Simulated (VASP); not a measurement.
# Cr2B3 (P2_1/m) in VASP: further runs

The runs below take Cr2B3 through single point, with PBEsol.

Everything below comes from runs of VASP 6.6.1. Logs are shortened: lines on timing, memory, paths and dates and some standing lists are left out, and cuts for length are marked.

### Step 1. The cell of the first run

Symmetry: P2_1/m, No. 11, monoclinic system. Conventional cell: a = 2.929 Å, b = 2.894 Å, c = 18.064 Å, α = 90.00°, β = 92.79°, γ = 90.00°. Cr (site symmetry m) has 8 B at 2.10 to 3.04 Å and 8 Cr at 2.30 to 2.93 Å within 3.1 Å. Cr (site symmetry m) has 7 B at 2.10 to 2.24 Å and 10 Cr at 2.67 to 2.93 Å within 3.0 Å. Cr (site symmetry m) has 12 B at 2.23 to 2.33 Å and 8 Cr at 2.78 to 2.98 Å within 3.0 Å. Cr (site symmetry m) has 12 B at 2.23 to 2.33 Å and 8 Cr at 2.78 to 2.98 Å within 3.0 Å. B (site symmetry m) has 3 B at 1.70 to 1.72 Å and 6 Cr at 2.23 to 2.25 Å within 2.3 Å. Within 2.3 Å of B (site symmetry m) lie 3 B at 1.70 to 1.72 Å and 6 Cr at 2.23 to 2.25 Å. Within 2.5 Å of B (site symmetry m) lie 2 B at 1.76 Å and 7 Cr at 2.13 to 2.40 Å. B (site symmetry m) has 2 B at 1.76 Å and 7 Cr at 2.13 to 2.33 Å within 2.4 Å.

### Step 2. Single point, PBEsol (the part above a cut slid along it)

Input file INCAR:

```
PREC = Accurate
ENCUT = 520
EDIFF = 1E-6
ISMEAR = 0
SIGMA = 0.15
LREAL = Auto
LASPH = T
NELM = 60
ALGO = Fast
ISIF = 2
LWAVE = F
LCHARG = F
GGA = PS
NBANDS = 82
```

Input file KPOINTS:

```
Automatic mesh
0
Gamma
  13 13 3
```

Input file POSCAR:

```
Cr2B3
1.0
   -2.8939120947      0.0000000000      0.0000000000
    0.0000000000      0.0000000000     -2.9288448590
    0.0000000000    -18.0425395013     -0.8786534577
Cr B
8 12
Direct
    0.0000000000      0.2359014863      0.0469950457
    0.5000000000      0.0859014863      0.5469950457
    0.0000000000      0.6140985137      0.4530049543
    0.5000000000      0.4640985137      0.9530049543
    0.0000000000      0.1534371203      0.3218762656
    0.5000000000      0.0034371203      0.8218762656
    0.0000000000      0.6965628797      0.1781237344
    0.5000000000      0.5465628797      0.6781237344
    0.0000000000      0.0321050629      0.7263164570
    0.5000000000      0.1821050629      0.2263164570
    0.0000000000      0.5178949371      0.7736835430
    0.5000000000      0.6678949371      0.2736835430
    0.0000000000     -0.0268889511      0.9229631702
    0.5000000000      0.1231110489      0.4229631702
    0.0000000000      0.5768889511      0.5770368298
    0.5000000000      0.7268889511      0.0770368298
    0.0000000000      0.0607076341      0.6309745529
    0.5000000000      0.2107076341      0.1309745529
    0.0000000000      0.4892923659      0.8690254471
    0.5000000000      0.6392923659      0.3690254471
```

Potentials or basis: VASP PAW PBE potentials, release 64 (Cr_pv, B).

Launch:

```
> cat potpaw_PBE.64/Cr_pv/POTCAR potpaw_PBE.64/B/POTCAR > POTCAR
> mpirun -np 1 vasp_std > vasp.out
```

OUTCAR:

```text
PREC = Accurate
   ENCUT = 520
   EDIFF = 1E-6
   ISMEAR = 0
   LREAL = Auto
   LASPH = T
   NELM = 60
   ISIF = 2
   GGA = PS

 ion  position               nearest neighbor table
   1  0.000  0.236  0.047-  18 2.10  18 2.10  16 2.13  16 2.13  16 2.13  16 2.13   4 2.30   4 2.30
                            13 2.40   7 2.78   7 2.78
   2  0.500  0.086  0.547-  17 2.10  17 2.10  15 2.13  15 2.13  15 2.13  15 2.13  14 2.24   3 2.67
                             3 2.67   3 2.67   3 2.67   8 2.78   8 2.78
   3  0.000  0.614  0.453-  20 2.10  20 2.10  14 2.13  14 2.13  14 2.13  14 2.13  15 2.24   2 2.67
                             2 2.67   2 2.67   2 2.67   5 2.78   5 2.78
   4  0.500  0.464  0.953-  19 2.10  19 2.10  13 2.13  13 2.13  13 2.13  13 2.13   1 2.30   1 2.30
                            16 2.40   6 2.78   6 2.78
   5  0.000  0.153  0.322-  20 2.23  20 2.23  20 2.23  20 2.23  12 2.23  12 2.23  12 2.23  12 2.23
                            10 2.25  10 2.25  14 2.33  14 2.33   3 2.78   3 2.78   7 2.98   7 2.98
   6  0.500  0.003  0.822-  19 2.23  19 2.23  19 2.23  19 2.23  11 2.23  11 2.23  11 2.23  11 2.23
                             9 2.25   9 2.25  13 2.33  13 2.33   4 2.78   4 2.78   8 2.98   8 2.98
   7  0.000  0.697  0.178-  18 2.23  18 2.23  18 2.23  18 2.23  10 2.23  10 2.23  10 2.23  10 2.23
                            12 2.25  12 2.25  16 2.33  16 2.33   1 2.78   1 2.78   5 2.98   5 2.98
   8  0.500  0.547  0.678-  17 2.23  17 2.23  17 2.23  17 2.23   9 2.23   9 2.23   9 2.23   9 2.23
                            11 2.25  11 2.25  15 2.33  15 2.33   2 2.78   2 2.78   6 2.98   6 2.98
   9  0.000  0.032  0.726-  11 1.70  11 1.70  17 1.72   8 2.23   8 2.23   8 2.23   8 2.23   6 2.25
                             6 2.25
  10  0.500  0.182  0.226-  12 1.70  12 1.70  18 1.72   7 2.23   7 2.23   7 2.23   7 2.23   5 2.25
                             5 2.25
  11  0.000  0.518  0.774-   9 1.70   9 1.70  19 1.72   6 2.23   6 2.23   6 2.23   6 2.23   8 2.25
                             8 2.25
  12  0.500  0.668  0.274-  10 1.70  10 1.70  20 1.72   5 2.23   5 2.23   5 2.23   5 2.23   7 2.25
                             7 2.25
  13  0.000  0.973  0.923-  19 1.76  19 1.76   4 2.13   4 2.13   4 2.13   4 2.13   6 2.33   6 2.33
                             1 2.40
  14  0.500  0.123  0.423-  20 1.76  20 1.76   3 2.13   3 2.13   3 2.13   3 2.13   2 2.24   5 2.33
                             5 2.33
  15  0.000  0.577  0.577-  17 1.76  17 1.76   2 2.13   2 2.13   2 2.13   2 2.13   3 2.24   8 2.33
                             8 2.33
  16  0.500  0.727  0.077-  18 1.76  18 1.76   1 2.13   1 2.13   1 2.13   1 2.13   7 2.33   7 2.33
                             4 2.40
  17  0.000  0.061  0.631-   9 1.72  15 1.76  15 1.76   2 2.10   2 2.10   8 2.23   8 2.23   8 2.23
                             8 2.23
  18  0.500  0.211  0.131-  10 1.72  16 1.76  16 1.76   1 2.10   1 2.10   7 2.23   7 2.23   7 2.23
                             7 2.23
  19  0.000  0.489  0.869-  11 1.72  13 1.76  13 1.76   4 2.10   4 2.10   6 2.23   6 2.23   6 2.23
                             6 2.23
  20  0.500  0.639  0.369-  12 1.72  14 1.76  14 1.76   3 2.10   3 2.10   5 2.23   5 2.23   5 2.23
                             5 2.23

  LATTYP: Found a simple monoclinic cell.
 ALAT       =     2.9288448590
 B/A-ratio  =     0.9880728526
 C/A-ratio  =     6.1675925046
 COS(beta)  =    -0.0486413458

  Lattice vectors:

 A1 = (   0.0000000000,   0.0000000000,  -2.9288448590)
 A2 = (  -2.8939120947,   0.0000000000,   0.0000000000)
 A3 = (   0.0000000000,  18.0425395013,   0.8786534577)

Analysis of symmetry for initial positions (statically):
=====================================================================
 Subroutine PRICEL returns:
 Original cell was already a primitive cell.

 Routine SETGRP: Setting up the symmetry group for a
 simple monoclinic supercell.

 Subroutine GETGRP returns: Found  4 space group operations
 (whereof  2 operations were pure point group operations)
 out of a pool of  4 trial point group operations.

The static configuration has the point symmetry C_1h.
 The point group associated with its full space group is C_2h.

Analysis of symmetry for dynamics (positions and initial velocities):
=====================================================================
 Subroutine PRICEL returns:
 Original cell was already a primitive cell.

 Routine SETGRP: Setting up the symmetry group for a
 simple monoclinic supercell.

 Subroutine GETGRP returns: Found  4 space group operations
 (whereof  2 operations were pure point group operations)
 out of a pool of  4 trial point group operations.

The dynamic configuration has the point symmetry C_1h.
 The point group associated with its full space group is C_2h.

 Subroutine INISYM returns: Found  4 space group operations
 (whereof  2 operations are pure point group operations),
 and found     1 'primitive' translations

----------------------------------------------------------------------------------------

                                     Primitive cell

  volume of cell :     152.9253

  direct lattice vectors                    reciprocal lattice vectors
    -2.893912095  0.000000000  0.000000000    -0.345552998  0.000000000  0.000000000
     0.000000000  0.000000000 -2.928844859     0.000000000  0.016627371 -0.341431536
     0.000000000-18.042539501 -0.878653458     0.000000000 -0.055424570  0.000000000

  length of vectors
     2.893912095  2.928844859 18.063921600     0.345552998  0.341836165  0.055424570

  position of ions in fractional coordinates (direct lattice)
     0.000000000  0.235901486  0.046995046
     0.500000000  0.085901486  0.546995046
     0.000000000  0.614098514  0.453004954
     0.500000000  0.464098514  0.953004954
     0.000000000  0.153437120  0.321876266
     0.500000000  0.003437120  0.821876266
[... 12 lines left out ...]
     0.000000000  0.489292366  0.869025447
     0.500000000  0.639292366  0.369025447

  ion indices of the primitive-cell ions
   primitive index   ion index
                 1           1
                 2           2
                 3           3
                 4           4
                 5           5
                 6           6
[... 12 lines left out ...]
                19          19
                20          20

----------------------------------------------------------------------------------------

 KPOINTS: Automatic mesh

Automatic generation of k-mesh.
 Grid dimensions read from file:
 generate k-points for:   13   13    3

 Generating k-lattice:

  Cartesian coordinates                     Fractional coordinates (reciprocal lattice)
    -0.026581000  0.000000000  0.000000000     0.076923077  0.000000000  0.000000000
     0.000000000  0.001279029 -0.026263964     0.000000000  0.076923077  0.000000000
     0.000000000 -0.018474857  0.000000000     0.000000000  0.000000000  0.333333333

  Length of vectors
     0.026581000  0.026295090  0.018474857

  Shift w.r.t. Gamma in fractional coordinates (k-lattice)
     0.000000000  0.000000000  0.000000000

 Subroutine IBZKPT returns following result:
 ===========================================

 Found    140 irreducible k-points:

 Following reciprocal coordinates:
            Coordinates               Weight
  0.000000  0.000000  0.000000      1.000000
  0.076923  0.000000  0.000000      2.000000
  0.153846  0.000000  0.000000      2.000000
  0.230769  0.000000  0.000000      2.000000
  0.307692  0.000000  0.000000      2.000000
  0.384615  0.000000  0.000000      2.000000
[... 16 lines left out ...]
  0.076923  0.230769  0.000000      4.000000
  0.153846  0.230769  0.000000      4.000000
 [... further k-points ...]
   k-points           NKPTS =    140   k-points in BZ     NKDIM =    140   number of bands    NBANDS=     82
   number of dos      NEDOS =    301   number of ions     NIONS =     20
   total plane-waves  NPLWV =  80640
   dimension x,y,z NGX =    24 NGY =   24 NGZ =  140
   dimension x,y,z NGXF=    48 NGYF=   48 NGZF=  280
   ions per type =               8  12
   NGX,Y,Z   is equivalent  to a cutoff of  13.79, 13.62, 12.88 a.u.
   NGXF,Y,Z  is equivalent  to a cutoff of  27.57, 27.25, 25.77 a.u.
 SYSTEM =  unknown system
   PREC   = accura    normal or accurate (medium, high low for compatibility)
   ISTART =      0    job   : 0-new  1-cont  2-samecut
   ICHARG =      2    charge: 1-file 2-atom 10-const
   ISPIN  =      1    spin polarized calculation?
   LNONCOLLINEAR =      F non collinear calculations
   LSORBIT =      F    spin-orbit coupling
   LASPH  =      T    aspherical Exc in radial PAW
   ENCUT  =  520.0 eV  38.22 Ry    6.18 a.u.   5.38  5.45 33.59*2*pi/ulx,y,z
   NELM   =     60;   NELMIN=  2; NELMDL= -5     # of ELM steps
   EDIFF  = 0.1E-05   stopping-criterion for ELM
   LREAL  =      T    real-space projection
   EDIFFG = 0.1E-04   stopping-criterion for IOM
   NSW    =      0    number of steps for IOM
[... 5 lines left out ...]
   TEBEG  =    0.0;   TEEND  =   0.0 temperature during run
   PSTRESS=    0.0 pullay stress
   NELECT =     132.0000    total number of electrons
   NUPDOWN=      -1.0000    fix difference up-down
   EMIN   =  10.00;   EMAX   =-10.00  energy-range for DOS
   EFERMI =   0.00;   METHOD = LEGACY
   ISMEAR =     0;   SIGMA  =   0.15  broadening in eV -4-tet -1-fermi 0-gaus
   EFERMI_NEDOS =   21; number of points for ismear=-14 and -15
   IALGO  =     68    algorithm
   IMIX   =      4    mixing-type and parameters
     AMIX     =   0.40;   BMIX     =  1.00
     AMIX_MAG =   1.60;   BMIX_MAG =  1.00
  volume/ion in A,a.u.               =       7.65        51.60
  Fermi-wavevector in a.u.,A,eV,Ry     =   1.558738  2.945587 33.057572  2.429663
  Thomas-Fermi vector in A             =   2.662198
   LORBIT       =      0    0 simple, 1 ext, 2 COOP (PROOUT), +10 PAW based schemes
   GGA     = PS    functional components
   LHFCALC =     F    Hartree Fock is set to
   AEXX    =    0.0000 exact exchange contribution
   IVDW    =     0    specifies the selected vdW correction
   LEPSILON=     F    determine dielectric tensor
   LRPA    =     F    only Hartree local field effects (RPA)
 non-spin polarized calculation
 RMM-DIIS sequential band-by-band and
 Gauss-broadening in eV      SIGMA  =   0.15
  energy-cutoff  :      520.00
  volume of cell :      152.93
 maximum number of plane-waves:      4157
 NGX is ok and might be reduce to    24
   NGX = 11   NGY = 11   NGZ = 67

 number of electron     131.9999964 magnetization

 Free energy of the ion-electron system (eV)
  ---------------------------------------------------
  ext. energy  EPLUGINS =         0.00000000
  ---------------------------------------------------
  free energy    TOTEN  =      -174.85575484 eV

  energy without entropy =     -174.72413095  energy(sigma->0) =     -174.78994289

 E-fermi :  11.3038     XC(G=0): -13.7573

 val. band max:       11.3019790282   @ k =   0.0000  -0.3846   0.3333
 cond. band min:      11.3055366790   @ k =   0.2308   0.4615   0.0000
 fundamental gap:      0.0035576507
 Fermi energy:        11.3037593130

 k-point     1 :       0.0000    0.0000    0.0000
  band No.  band energies     occupation
      1     -32.3504      2.00000
      2     -32.3436      2.00000
      3     -32.3432      2.00000
      4     -32.3051      2.00000
      5     -32.2897      2.00000
      6     -32.2895      2.00000
[... 70 lines left out ...]
     77      12.2682      0.00000
     78      12.3853      0.00000
[... 1861 lines left out ...]
     77      12.4345      0.00000
     78      12.5788      0.00000

 [... further k-points ...]

 [bands above 78 left out]

------------------------ aborting loop because EDIFF is reached ----------------------------------------

  FORCE on cell =-STRESS in cart. coord.  units (eV):
  Direction    XX          YY          ZZ          XY          YZ          ZX
  --------------------------------------------------------------------------------------
  -------------------------------------------------------------------------------------
  Total        1.0088709      5.3754612     -0.1035214      0.0000000     -4.4493920      0.0000000
  in kB       10.5698006     56.3179641     -1.0845793      0.0000000    -46.6156654      0.0000000
  external PRESSURE =      21.9343951 kB  Pullay stress =       0.0000000 kB

 VOLUME and BASIS-vectors are now :
 -----------------------------------------------------------------------------
  energy-cutoff  :      520.00
  volume of cell :      152.93
      direct lattice vectors                 reciprocal lattice vectors
    -2.893912095  0.000000000  0.000000000    -0.345552998  0.000000000  0.000000000
     0.000000000  0.000000000 -2.928844859     0.000000000  0.016627371 -0.341431536
     0.000000000-18.042539501 -0.878653458     0.000000000 -0.055424570  0.000000000

 POSITION                                       TOTAL-FORCE (eV/Angst)
 -----------------------------------------------------------------------------------
      0.00000     -0.84791     -0.73221         0.000000     -2.113835      1.590089
     -1.44696     -9.86918     -0.73221         0.000000      0.045031      0.005382
      0.00000     -8.17336     -2.19663         0.000000     -0.045031     -0.005382
     -1.44696    -17.19463     -2.19663         0.000000      2.113835     -1.590089
      0.00000     -5.80747     -0.73221         0.000000      0.029797     -0.006378
     -1.44696    -14.82873     -0.73221         0.000000      0.018753      0.032942
[... 12 lines left out ...]
      0.00000    -15.67943     -2.19663         0.000000      0.121112      0.057884
     -1.44696     -6.65816     -2.19663         0.000000      0.013207      0.012537
 -----------------------------------------------------------------------------------
    total drift:                               -0.000000     -0.000039      0.000398

  FREE ENERGIE OF THE ION-ELECTRON SYSTEM (eV)
  ---------------------------------------------------
  free  energy   TOTEN  =      -174.8557548408 eV

  energy  without entropy=     -174.7241309451  energy(sigma->0) =     -174.78994289
```

Run time: 2.7 h. Hardware: 1 thread of Oxide Virtual Turin-like, shared host; peak memory 1 GiB.

Results:

```yaml
Free_energy: -174.8558 eV
Pressure: 2.2 GPa
Largest_force: 2.645 eV/Å
Band_gap_on_the_k_mesh: zero (bands 66 and 67 overlap by 1.10 eV)
```

Forces on the atoms (eV/Å):
```
Cr   0.000 -2.114  1.590
Cr   0.000  0.045  0.005
Cr   0.000 -0.045 -0.005
Cr   0.000  2.114 -1.590
Cr   0.000  0.030 -0.006
Cr   0.000  0.019  0.033
Cr   0.000 -0.019 -0.033
Cr   0.000 -0.030  0.006
B    0.000  0.056  0.007
B    0.000 -0.038  0.046
B    0.000  0.038 -0.046
B    0.000 -0.056 -0.007
B    0.000  0.085 -0.695
B    0.000 -0.010  0.000
B    0.000  0.010  0.000
B    0.000 -0.085  0.695
B    0.000 -0.013 -0.013
B    0.000 -0.121 -0.058
B    0.000  0.121  0.058
B    0.000  0.013  0.013
```

Stress tensor (GPa, compression positive):
```
 1.06  0.00  0.00
 0.00  5.63 -4.66
 0.00 -4.66 -0.11
```

Caveat: the cell differs from its parent crystal (the part above a cut slid along it); the stress differs along the axes, from -0 to 6 GPa; the PAW data sets were made with another functional, which shifts forces and pressure a little; the run has no spin polarisation. Spin polarisation is off, so any magnetic state and its effect on volume and gap are missing.

### Step 3. Single point, PBEsol (the part above a cut slid along it)

Input file INCAR:

```
PREC     = Accurate       # precision mode
ENCUT    = 520            # plane-wave cutoff, eV
EDIFF    = 1E-7           # SCF threshold, eV
ISMEAR   = 0              # smearing method
SIGMA    = 0.15           # smearing width, eV
LREAL    = Auto         
LASPH    = True           # aspherical terms in the spheres
NELM     = 60             # most SCF steps
ALGO     = Fast           # electronic algorithm
ISIF     = 2              # what is computed and relaxed
LWAVE    = False          # write WAVECAR
LCHARG   = False          # write CHGCAR
GGA      = PS             # functional
NBANDS   = 82             # bands
```

Input file KPOINTS:

```
regular mesh
0
Gamma
  13 13 3
```

Input file POSCAR:

```
Cr2B3
1.0
   -2.8939120947      0.0000000000      0.0000000000
    0.0000000000      0.0000000000     -2.9288448590
    0.0000000000    -18.0425395013     -1.1715379436
Cr B
8 12
Direct
    0.0000000000      0.2312019817      0.0469950457
    0.5000000000      0.0312019817      0.5469950457
    0.0000000000      0.5687980183      0.4530049543
    0.5000000000      0.3687980183      0.9530049543
    0.0000000000      0.1212494938      0.3218762656
    0.5000000000     -0.0787505062      0.8218762656
    0.0000000000      0.6787505062      0.1781237344
    0.5000000000      0.4787505062      0.6781237344
    0.0000000000     -0.0405265828      0.7263164570
    0.5000000000      0.1594734172      0.2263164570
    0.0000000000      0.4405265828      0.7736835430
    0.5000000000      0.6405265828      0.2736835430
    0.0000000000     -0.1191852681      0.9229631702
    0.5000000000      0.0808147319      0.4229631702
    0.0000000000      0.5191852681      0.5770368298
    0.5000000000      0.7191852681      0.0770368298
    0.0000000000     -0.0023898212      0.6309745529
    0.5000000000      0.1976101788      0.1309745529
    0.0000000000      0.4023898212      0.8690254471
    0.5000000000      0.6023898212      0.3690254471
```

Potentials or basis: VASP PAW PBE potentials, release 64 (Cr_pv, B).

Launch:

```
> cat potpaw_PBE.64/Cr_pv/POTCAR potpaw_PBE.64/B/POTCAR > POTCAR
> mpirun -np 1 vasp_std > vasp.out
```

Wall time 2.4 h (1 thread of Oxide Virtual Turin-like, shared host); peak memory 1 GiB.

Results (log left out):

- Free energy: -174.2837 eV
- Pressure: 2.9 GPa
- Largest force: 2.974 eV/Å
- Band gap on the k mesh: zero (bands 66 and 67 overlap by 1.09 eV)

Forces in eV/Å, atoms in the order of the input:
```
Cr   0.000 -2.799  1.004
Cr   0.000  0.031  0.004
Cr   0.000 -0.031 -0.004
Cr   0.000  2.799 -1.004
Cr   0.000  0.018  0.005
Cr   0.000  0.055  0.028
Cr   0.000 -0.055 -0.028
Cr   0.000 -0.018 -0.005
B    0.000  0.061  0.010
B    0.000 -0.023  0.035
B    0.000  0.023 -0.035
B    0.000 -0.061 -0.010
B    0.000 -0.015 -0.485
B    0.000 -0.011  0.003
B    0.000  0.011 -0.003
B    0.000  0.015  0.485
B    0.000 -0.009 -0.004
B    0.000 -0.167 -0.017
B    0.000  0.167  0.017
B    0.000  0.009  0.004
```

Stress tensor (GPa, compression positive):
```
 1.89  0.00  0.00
 0.00  7.02 -3.23
 0.00 -3.23 -0.09
```

Levels at points of the mesh, in eV from the Fermi level:
```csv
k point,band 64,band 65,band 66,band 67,band 68,band 69,band 70,band 71
"(0.00, 0.00, 0.00)",-0.37,-0.31,-0.29,-0.04,-0.01,0.03,0.15,0.24
```

Caveat: the cell differs from its parent crystal (the part above a cut slid along it); the stress differs along the axes, from -0 to 7 GPa; the PAW data sets were made with another functional, which shifts forces and pressure a little; the run has no spin polarisation.
